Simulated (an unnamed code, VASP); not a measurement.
# Cross-check of VN between VASP and the unnamed code, part 2 of 2

One calculation is typed for both programs; each brings its own data sets. How far apart do they land? The cell is taken from a series of runs on this material, whose earlier steps may have relaxed, scaled, displaced or heated it; both programs get it as it stands.

VASP 6.6.1 and the unnamed code.

So far: The structure; VASP: relaxation of cell and atoms, PBE with D4.

## (3) the unnamed code: relaxation of cell and atoms, PBE with D4

Level of this step: the unnamed code beside VASP: Kohn-Sham DFT, plane waves, PBE with D4 (unnamed code).

The unnamed code runs on its default PAW (the set named soft_2) files.

The same cell, functional, mesh and smearing now go to the unnamed code, which takes its cutoff from its data sets.

Contents of input.yaml:

```yaml
crystal:
  lattice:
    - [0.0, 2.0664, 2.0664]
    - [2.0664, 0.0, 2.0664]
    - [2.0664, 2.0664, 0.0]
  atoms:
    - { symbol: V, position: [0.5, 0.5, 0.5], spin: 2.0 }
    - { symbol: "N", position: [0.0, 0.0, 0.0] }
magnetization:
  spin_polarized: true
kpoints:
  mp_grid: { grid: [11, 11, 11] }
scf:
  occupations: { method: fermi_dirac, width: 0.05 }
hamiltonian:
  xc: pbe
  pseudopotentials: { kind: paw }
  dispersion: d4
relax:
  f_tol: 0.01
  max_steps: 60
  cell: { stress_tol: 0.02 }
output:
  forces: true
  stress: true
```

On the command line:

```sh
dft run input.yaml --threads 4 --pin off --max-ram 8192MiB --backend cpu --events-out ev --progress --plain --runs-dir out
```

Numbers of over 12 decimals in the logs are rounded to 6 here.

What it wrote:

```text
Engine: dft, aarch64-unknown-linux-gnu
Pseudopotentials: kind: paw
Pseudopotential: V, paw, valence charge 13, recommended cutoff 420 eV (normal), V.paw
Pseudopotential: N, paw, valence charge 5, recommended cutoff 420 eV (normal), N.paw
Functional definition: PBE
  parameter kappa = 0.804
  parameter beta = 0.066725
  exchange = pbe_x(kappa = kappa, mu = beta*pi^2/3)
  correlation = pbe_c(beta = beta)
Crystal: 2 atoms, lattice volume = 17.647 Å³
Basis set: ecut = 420 eV, 331 PW (Γ), exchange–correlation on 40×40×40 points (8 copies of the dense FFT grid, shifted against one another)
Bands: 14, of which v1, the nominal top of the filled ones, is band 9 counted from 1 (8 counted from 0)
Symmetry: 48 space group operations
Space group: Fm-3m (ITA 225), of the structure as read, at distance tolerance 2.6e-5 Å
Magnetic group: BNS 225.116 (UNI 1618), of the structure as read, at distance tolerance 2.6e-5 Å
k-points: 56 of 1331
Non-local potential: V, projectors of the file, l = 0: 3, l = 1: 2, l = 2: 3, l = 3: 1
Non-local potential: N, projectors of the file, l = 0: 2, l = 1: 2, l = 2: 1
PAW form: soft (Blöchl's): semilocal exchange-correlation on the pseudo side does not see the compensation charge
PAW one-centre angular grid: V, 590 points (default); XC on 64 Gauss nodes
PAW one-centre angular grid: N, 110 points (default); XC on 64 Gauss nodes
Initial density: superposition of atomic densities (chi_scale 0.1, normalization cell, long waves kept (reshape's long-wave potential 0.00 eV rms))
Starting moments: Σ|m| = 2 μB on 1 of 2 sites
Initial wavefunctions: pseudopotential atomic-orbital guess
Functional: x = pbe(κ = 0.804, μ = 0.219515), c = pbe(β = 0.066725)
SCF iter   1: F=—  HF=-3299.071703 eV  |F-HF|=—  |Δ(HF+E_count)|=         —  Δρ=7.25e-2 (↑7.25e-2 ↓4.78e-2)  dr2=1.77e0  dr2_m=2.55e-1  M=1.316 μB ∫|m|=1.408 μB  β_m=0.30  ethr=3.10e-3  ⟨swp⟩=4.1  Hψ=6848  notcnv=0
Mixer restart at iter 1: flushing history
preconditioner: auto → none  [metal: Δε(μ)=0.006 eV  Ē_g=11.371 eV  σ=0.050 eV  W_gap=0.03  n_scr=8 (ndim 8)  ℏωp=28.0 eV  f_vac=0.000  D(μ)=1.95/eV (n_scr^D=26)  sad-step TF]
SCF iter   2: F=—  HF=-3298.524440 eV  |F-HF|=—  |Δ(HF+E_count)|=   5.47e-1  Δρ=3.94e-2 (↑3.94e-2 ↓3.12e-2)  dr2=3.36e-1  dr2_m=1.28e-1  M=1.277 μB ∫|m|=1.381 μB  β_m=0.44  ethr=3.10e-3  ⟨swp⟩=2.0  Hψ=2936  notcnv=0  defer=46
SCF iter   3: F=—  HF=-3298.719392 eV  |F-HF|=—  |Δ(HF+E_count)|=   1.95e-1  Δρ=2.23e-2 (↑1.77e-2 ↓2.23e-2)  dr2=2.41e-2  dr2_m=5.23e-2  M=1.130 μB ∫|m|=1.251 μB  β_m=0.72  ethr=1.86e-3  ⟨swp⟩=2.1  Hψ=2071  notcnv=0  defer=46
SCF iter   4: F=—  HF=-3299.131192 eV  |F-HF|=—  |Δ(HF+E_count)|=         —  Δρ=4.91e-2 (↑4.91e-2 ↓3.91e-2)  dr2=2.97e-2  dr2_m=3.12e-1  M=0.454 μB ∫|m|=0.524 μB  β_m=0.72  ethr=1.34e-4  ⟨swp⟩=2.7  Hψ=3535  notcnv=0  defer=41
Mixer restart at iter 4: flushing history
SCF iter   5: F=—  HF=-3299.100712 eV  |F-HF|=—  |Δ(HF+E_count)|=   3.05e-2  Δρ=2.83e-2 (↑1.24e-2 ↓2.83e-2)  dr2=9.08e-2  dr2_m=5.64e-2  M=0.377 μB ∫|m|=0.421 μB  β_m=0.86  ethr=1.34e-4  ⟨swp⟩=2.8  Hψ=3529  notcnv=0  defer=32
SCF iter   6: F=—  HF=-3299.163588 eV  |F-HF|=—  |Δ(HF+E_count)|=   6.29e-2  Δρ=3.89e-2 (↑3.89e-2 ↓1.65e-2)  dr2=4.30e-1  dr2_m=4.51e-2  M=0.200 μB ∫|m|=0.224 μB  β_m=0.62  ethr=1.34e-4  ⟨swp⟩=3.1  Hψ=3983  notcnv=0  defer=16  recentre
SCF iter   7: F=—  HF=-3299.088737 eV  |F-HF|=—  |Δ(HF+E_count)|=   7.49e-2  Δρ=8.10e-3 (↑8.02e-3 ↓8.10e-3)  dr2=3.18e-5  dr2_m=1.05e-2  M=0.145 μB ∫|m|=0.159 μB  β_m=0.73  ethr=1.34e-4  ⟨swp⟩=2.9  Hψ=3836  notcnv=0  defer=16
SCF iter   8: F=—  HF=-3299.088577 eV  |F-HF|=—  |Δ(HF+E_count)|=   1.60e-4  Δρ=1.51e-3 (↑1.47e-3 ↓1.51e-3)  dr2=3.16e-5  dr2_m=3.50e-4  M=0.023 μB ∫|m|=0.023 μB  β_m=0.74  ethr=1.76e-7  ⟨swp⟩=2.7  Hψ=3653  notcnv=0  defer=12
SCF iter   9: F=—  HF=-3299.088552 eV  |F-HF|=—  |Δ(HF+E_count)|=   2.46e-5  Δρ=6.17e-4 (↑6.17e-4 ↓5.97e-4)  dr2=1.28e-6  dr2_m=5.88e-5  M=0.009 μB ∫|m|=0.009 μB  β_m=0.87  ethr=1.76e-7  ⟨swp⟩=2.1  Hψ=2364  notcnv=0  defer=12
SCF iter  10: F=—  HF=-3299.088544 eV  |F-HF|=—  |Δ(HF+E_count)|=   8.31e-6  Δρ=1.15e-4 (↑6.05e-5 ↓1.15e-4)  dr2=5.63e-7  dr2_m=1.20e-6  M=0.001 μB ∫|m|=0.001 μB  β_m=0.93  ethr=7.11e-9  ⟨swp⟩=2.5  Hψ=2725  notcnv=0  defer=12
SCF iter  11: F=—  HF=-3299.088544 eV  |F-HF|=—  |Δ(HF+E_count)|=   5.58e-8  Δρ=2.68e-5 (↑1.35e-5 ↓2.68e-5)  dr2=2.89e-7  dr2_m=1.24e-8  M=-0.000 μB ∫|m|=0.000 μB  β_m=0.97  ethr=3.13e-9  ⟨swp⟩=2.4  Hψ=2624  notcnv=0  defer=12
SCF iter  12: F=—  HF=-3299.088544 eV  |F-HF|=—  |Δ(HF+E_count)|=   1.58e-8  Δρ=3.76e-6 (↑3.76e-6 ↓2.86e-6)  dr2=1.80e-9  dr2_m=1.34e-9  M=0.000 μB ∫|m|=0.000 μB  β_m=0.98  ethr=1.61e-9  ⟨swp⟩=2.1  Hψ=1988  notcnv=0  defer=12
[...]
the starting moments were not kept: the SCF closed with an absolute magnetisation of 2.7e-9 μB, where they sum to 2 μB in size (1 site). That is at most 0.1 of that sum. Measured as dr2_m measures the in/out step, that magnetisation stands 5.3e-18 eV from none, at or under the dr2_threshold of 3.2e-12 eV: it is no larger than a step whose dr2_m would equal this threshold.
SCF 5 converged in 9 iterations: F = -3299.112814 eV  dr2 = 1.16e-14
relax step   5: F+E_penalty+E_count = -3299.11281401 eV  Δ(F+E_penalty+E_count) = +1.991e-3 eV  max|allowed force component| = 1.535e-29 eV/Å  Δτ_max = 0.0000 Å  P = -0.177 GPa  Ω = 17.002 Å³  stress off target by 1.77e-1 GPa  SCF on the basis re-selected at this cell (its energy is not comparable with the rows above)  (9 SCF iters)
[...]
relax step   6: F+E_penalty+E_count = -3299.11285406 eV  Δ(F+E_penalty+E_count) = -4.005e-5 eV  max|allowed force component| = 1.373e-28 eV/Å  Δτ_max = 0.0000 Å  P = -0.001 GPa  Ω = 16.993 Å³  energy of the carried Pulay correction = +3.504e-5 eV  (8 SCF iters, dr2 threshold 7.81e-8 eV, accepted)
[...]
relax step   7: F+E_penalty+E_count = -3299.11285406 eV  Δ(F+E_penalty+E_count) = -1.802e-9 eV  max|allowed force component| = 9.598e-29 eV/Å  Δτ_max = 0.0000 Å  P = -0.002 GPa  Ω = 16.993 Å³  stress off target by 2.34e-3 GPa  SCF on the basis re-selected at this cell (its energy is not comparable with the rows above)  (5 SCF iters)
basis re-selected at this cell: Δ(F+E_penalty+E_count) = -1.802e-9 eV, ΔP = -0.002 GPa vs the last step (what re-selecting the basis moved, of the pressure what is left beyond the Pulay correction that the steps carried, after the strain that the cell walked since its last selection, with what the two solves' SCF thresholds leave and, on support functions, any second-order correction that the steps lacked; it is no m [...]
SCF converged after 5 iterations
Magnetization: -0.0000 μB (9.0000 up, 9.0000 down)
Absolute magnetization: 0.0000 μB (∫|ρ↑−ρ↓|, with the PAW one-centre terms)
Spin contamination: 0.0000 ħ² per cell (⟨S²⟩ above its minimum at these occupations)
Per-site moments (μB) at R_I (Å): [(-3.880322657600461e-8, 0.841726), (2.8992173447098746e-9, 0.841726)]
Free energy (F): -3299.112854 eV
Harris-Foulkes:  -3299.112854 eV  (|F-HF|=0.00e0)
Internal energy: -3299.098631 eV  (E = F + TS)
E sigma→0 (E₀):  -3299.105743 eV
Entropy (-TS):   -0.014223 eV (-7.111 meV/atom)
Fermi energy:    19.124229 eV
--- Per-component energies (eV) ---
  E_band       = -92.936150
  E_kinetic    = 471.451570
  E_local      = -932.173588  (includes V_loc(G=0)·N_el)
  E_nonlocal   = -1.375725
  E_hartree    = 414.748588
  E_xc         = -192.227890
  E_vxc        = -244.162137  (∫ρ·V_xc dr)
  E_paw        = -1239.651639  (= ΣΔE_a)
  E_vpaw       = -216.173824  (= ΣTr[D̂ρ^β])
  E_aug_tail   = 0.000374  (compensation charges beyond the density's cutoff)
  E_ewald      = -1819.104638
  E_disp       = -0.765684  (pairwise vdW)
  E_smearing   = -0.014223  (= −TS)
  E_closure    = 0.000000  (closes the sum)
  Σ components = -3299.112854   (vs F -3299.112854, Δ=0.00e0)
--- Forces (eV/Å), atoms counted from 1 ---
  atom   1  V      0.00000000    -0.00000000    -0.00000000
  atom   2  N     -0.00000000     0.00000000     0.00000000
  max |Σ_I F_I| component: 1.78e-28 eV/Å
--- Stress (GPa, compression-positive) ---
       -0.002336       0.000000      -0.000000
        0.000000      -0.002336       0.000000
       -0.000000       0.000000      -0.002336
  P = ⅓ Tr σ = -0.0023 GPa (-0.023 kbar)
--- Relaxed structure (5 steps of the walk, 5 accepted, 2 SCFs on fresh bases) ---
  F+E_penalty+E_count = -3299.11285406 eV   max|allowed force component| = 9.598e-29 eV/Å   (the final SCF, on the basis selected at the relaxed cell)
  cell:  # Å, volume = 16.9930 Å³
    - [0, 2.040549, 2.040549]
    - [2.040549, 0, 2.040549]
    - [2.040549, 2.040549, 0]
  atoms:
    - { symbol: V, position: [0.500000, 0.500000, 0.500000] }
    - { symbol: N, position: [0, 0, 0] }
```

The job ended after 5 s (4 threads of Arm Neoverse V2, shared host; peak memory 0.3 GiB).

In the SCF lines HF is the Harris–Foulkes energy and dr2 the Hartree energy of the density residual, in eV; the loop may stop once dr2 is under the threshold and the program's other checks hold. Hψ counts applications of the Hamiltonian.

## (4) Differences

Known differences besides the potentials themselves: the cutoff is 420 eV in the unnamed code and 600 eV in VASP; the unnamed code adds a Pulay correction to the stress that steers its cell, VASP none. Total energies have different zeros and are not compared.

Compared:

| quantity | unnamed code | VASP | difference |
| --- | --- | --- | --- |
| volume (Å³) | 16.99 | 17.03 | -0.22 % |
| edge a after relaxation, in the typed setting (Å) | 2.886 | 2.888 | -0.07 % |

## (5) Summary of results

- difference in volume (relaxation of cell and atoms, PBE with D4): -0.22 %

**Reading.** The difference in volume is -0.22 % (relaxation of cell and atoms, PBE with D4), within the 1.2 % picked in this series as the mark of a large difference, as far as the stopping tolerances let one tell. Such differences can come from data sets, numerical settings and the points named under the comparisons, not from the functional's error against experiment.

[Lines on the potential files, build, host, timing and source positions are cut from VASP's logs without a mark.]

[Logs are printed without paths, hosts, clocks, repeated set-up lines and the standing remarks that a program may print on its own settings, such as how far it seeks lower states.]

[Hosts, paths, dates, database ids (printed as entryN), source tags and the programs' standing remarks are cut or masked in the printed files.]

[VASP runs that did not converge can be left out without a line of their own.]
